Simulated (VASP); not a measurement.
# Na2S: vacancies and antisites compared, part 14 of 14

Aim: formation energies of the vacancies and antisites of Na2S, in the two limits of its composition. The start is a cell from a database of measured crystal structures.

VASP 6.6.1, plane waves and PAW; the level of theory is named at each step.

So far, formation energy of the neutral defect (eV): step 9 (this defect's formation energies, 35 atoms, defect vacancy, element Na) 2.89; step 16 (this defect's formation energies, 35 atoms, defect vacancy, element S) 4.07; step 21 (energies of this defect, 36 atoms, defect substitution, element S) 5.61.

The database entry behind the starting cell differs from later determinations by our own check (about 0.15 % long), so it need not match the best structure at ambient conditions.

### Step 25. One level near or in the gap, 36 atoms, charge -1, defect S on the Na site

Level of this step: PBE; plane waves and PAW (S, Na) (VASP).

File INCAR:

```
SYSTEM = Na23S13
PREC = Normal
ENCUT = 300
EDIFF = 1E-05
NELM = 120
ISMEAR = 0
SIGMA = 0.05
LREAL = Auto
ALGO = Fast
GGA = PE
NELECT = 102
LWAVE = .FALSE.
LCHARG = .FALSE.
ISYM = 0
ISTART = 1
LPARD = .TRUE.
IBAND = 51
KPUSE = 1
LSEPB = .FALSE.
LSEPK = .FALSE.
NBANDS = 70
```

File POSCAR:

```
Na23S13
1.0
    0.0000000000      6.5470000000      6.5470000000
    6.5470000000      0.0000000000      6.5470000000
    9.8205000000      9.8205000000      0.0000000000
S Na
13 23
Direct
    0.0056550500      0.9981903263      0.9998987535
    0.0141501857      0.9974510622      0.3276728044
    0.0044438470      0.9977833755      0.6654324359
    0.0047672298      0.4959235303      0.0004714230
    0.9442262673      0.5168209471      0.3471001992
    0.0121284659      0.4999822614      0.6590240241
    0.5022123686      0.9978054928      0.0004874350
    0.5186241203      0.9690705069      0.3408300165
    0.5049427607      0.0028927396      0.6614343848
    0.5252780805      0.5103472760      0.9706852407
    0.5204038597      0.5018715502      0.3383836645
    0.4991111766      0.4936620705      0.6725794899
    0.2251068604      0.4261739240      0.2814217929
    0.3816122443      0.3696831919      0.5841479589
    0.3828480882      0.3720545167      0.9149476864
    0.3955212522      0.8675856082      0.2464884071
    0.3785101060      0.8725450104      0.5854736749
    0.3845548640      0.8746795837      0.9106617496
    0.8779343552      0.3708943795      0.2485880725
    0.8780956821      0.3686107915      0.5875242416
    0.8839141176      0.3741834532      0.9112909599
    0.8778114208      0.8771262026      0.2495207679
    0.8814593194      0.8839339607      0.5698119059
    0.8670785169      0.8672106137      0.9325776350
    0.1340729051      0.1210647123      0.0816876062
    0.1550333272      0.1203635693      0.4062204117
    0.1280429438      0.1203437138      0.7508411131
    0.1550908786      0.6143498241      0.0777500208
    0.1567177736      0.6152428519      0.4056741046
    0.1233214244      0.6267646979      0.7512630078
    0.5926521225      0.1573495198      0.1029872432
    0.5955008855      0.1502213008      0.4034982377
    0.6322859372      0.1176749413      0.7511102353
    0.5939488891      0.5984888176      0.1010400362
    0.6007950427      0.6230218208      0.4338998045
    0.6405825912      0.6306367657      0.7356857648
```

File KPOINTS:

```
Automatic mesh
0
Gamma
2 2 1
0 0 0
```

Potentials, in the order of the species: S and Na (PBE family, release 64).

The run starts from files that an earlier step left in the folder.

Launch:

```bash
> mpirun -np 8 vasp_std
```

Output:

```text
NBMOD is set to   1
Selected bands:    51
Selected     1 kpoints to calculate charge density.
Selected k-points:     1
Calculating partial charge density only with a part of the kpoint set.
This may change the weights of the k-points.
So I hope you know, what you are doing.
k-point no.    1; bands inside the range    1
  51
Finished calculating partial charge density.
VASP will stop now.

[... 6 parts as in an earlier step ...]
```

It took 4 s on 8 MPI ranks of AMD EPYC 7R43, shared host.

Parts of OUTCAR (step 25):

```text
[... 2 parts as in an earlier step ...]
```

### Step 26. Energies of this defect, 36 atoms, defect substitution, element Na

This step: point defect, PBE; plane waves and PAW (VASP 6.6.1).

No new run; the numbers come from the runs before.

The formation energy is the energy of the relaxed defect cell less that of the perfect cell, with each removed atom booked to its reference and each added atom taken from it. For charge q, q times the Fermi level (the perfect cell's valence-band top plus E_F) and an image-charge term are added.

References, in eV an atom: Na -1.311 (crystal Im-3m) and S -4.111 (S8 molecule). They were run at the supercell's cutoff and functional, without U, and count both elements from their own phases.

Atoms lie up to 1.14 Å apart between the charge states, so they relaxed to different structures, or to copies of one under the host's symmetry, and each may be only a local minimum.

By charge state:

```csv
charge,"formation energy, Fermi level at the valence-band top (eV)",of which image charge (eV),shift of the far core potentials (eV),moment (μB),largest move from the displaced start (Å)
-1,4.038,0.222,-0.013,no spin,1.12
0,4.071,0.000,0.087,3.00,0.19
```

The image-charge term is the point-charge Madelung energy over a dielectric constant of 6.86 (electrons and ions), scaled by 1 − (1 − 1/ε)/3. The potential shift aligns the single-particle levels and is not added to the energies; levels within 0.4 eV of an edge, or in cells whose shift exceeds 0.2 eV, are left out, since at this cell size they may be band states; some may be the defect's own.

Levels between neighbouring charges run, above the valence-band top: (0/-1) at -0.03 eV. The gap of the perfect cell on its mesh is 2.46 eV; a level outside it means that one of its two charges is never the lower one for a Fermi level in the gap.

### Step 27. All defects in both limits

This step: native point defects, PBE; plane waves and PAW (VASP 6.6.1).

No new run; the numbers come from the runs before.

Fermi level at the valence-band top; the limits come from the host's formation enthalpy alone, competing phases left out. Formation energies:

```csv
defect,charge,"formation energy, Na-rich (eV)","formation energy, S-rich (eV)",moment (μB)
Na vacancy,0,2.887,1.242,0.903
Na vacancy,-1,3.034,1.39,no spin
S vacancy,0,0.776,4.065,no spin
S vacancy,1,-0.933,2.356,0.9111
S vacancy,2,-1.931,1.358,no spin
Na on the S site,0,2.321,7.255,0.9525
Na on the S site,2,-1.088,3.846,0.4996
S on the Na site,0,7.36,2.426,3
S on the Na site,-1,7.327,2.394,no spin
```

### Step 28. What came out

| Property | Result |
| --- | --- |
| gap of the perfect supercell, on its mesh | 2.46 eV |
| host formation enthalpy | -1.10 eV/atom |
| dielectric constant in the correction | 6.86 |

In the Na-rich limit the lowest line is the S vacancy (+2) at the valence-band top, the S vacancy (+1) at mid-gap and the Na vacancy (-1) at the conduction-band bottom. In the S-rich limit the lowest line is the Na vacancy (0) at the valence-band top, the Na vacancy (-1) at mid-gap and the Na vacancy (-1) at the conduction-band bottom. These atoms left the site that names them: S on the Na site (-1, by 1.1 Å). Such a defect is rather a vacancy beside an interstitial. Semilocal functionals make the gap too small, so levels near the band edges are uncertain. S counts from free molecules, which lie above the solid by its heat of sublimation. The supercell of 36 atoms is small. These states ended with partly filled levels and may be another charge plus a band carrier: Na on the S site (+2); Na vacancy (0). In the cells of S on the Na site atoms far from the defect moved by over 0.1 Å, as when the host itself distorts or a large defect strains so small a cell; in the first case these energies are too low. Potential shifts are not applied, only the charges listed were run, and a negative energy means that the Fermi level can't reach that place or the limit lies outside the host's range, or that the host's structure gives way. Each defect was run on one site, no other kinds were tried, and all belong to one structure, the phase of space group Fm-3m. The limits are set by the pure elements; where other compounds of the two lie between, the true range is narrower and the order of defects can differ.

[Lines on the potential files, build, host, timing and source positions are cut from VASP's logs without a mark.]

[Logs are printed without paths, hosts, clocks, repeated set-up lines and the standing remarks that a program may print on its own settings, such as how far it seeks lower states.]

[Hosts, paths, dates, database ids (printed as entryN), source tags and the programs' standing remarks are cut or masked in the printed files.]

[In band tables of VASP the shares of atoms and orbitals are scaled to a sum of 1 inside the atoms' spheres.]

[Runs that stopped without an error message from VASP are left out.]
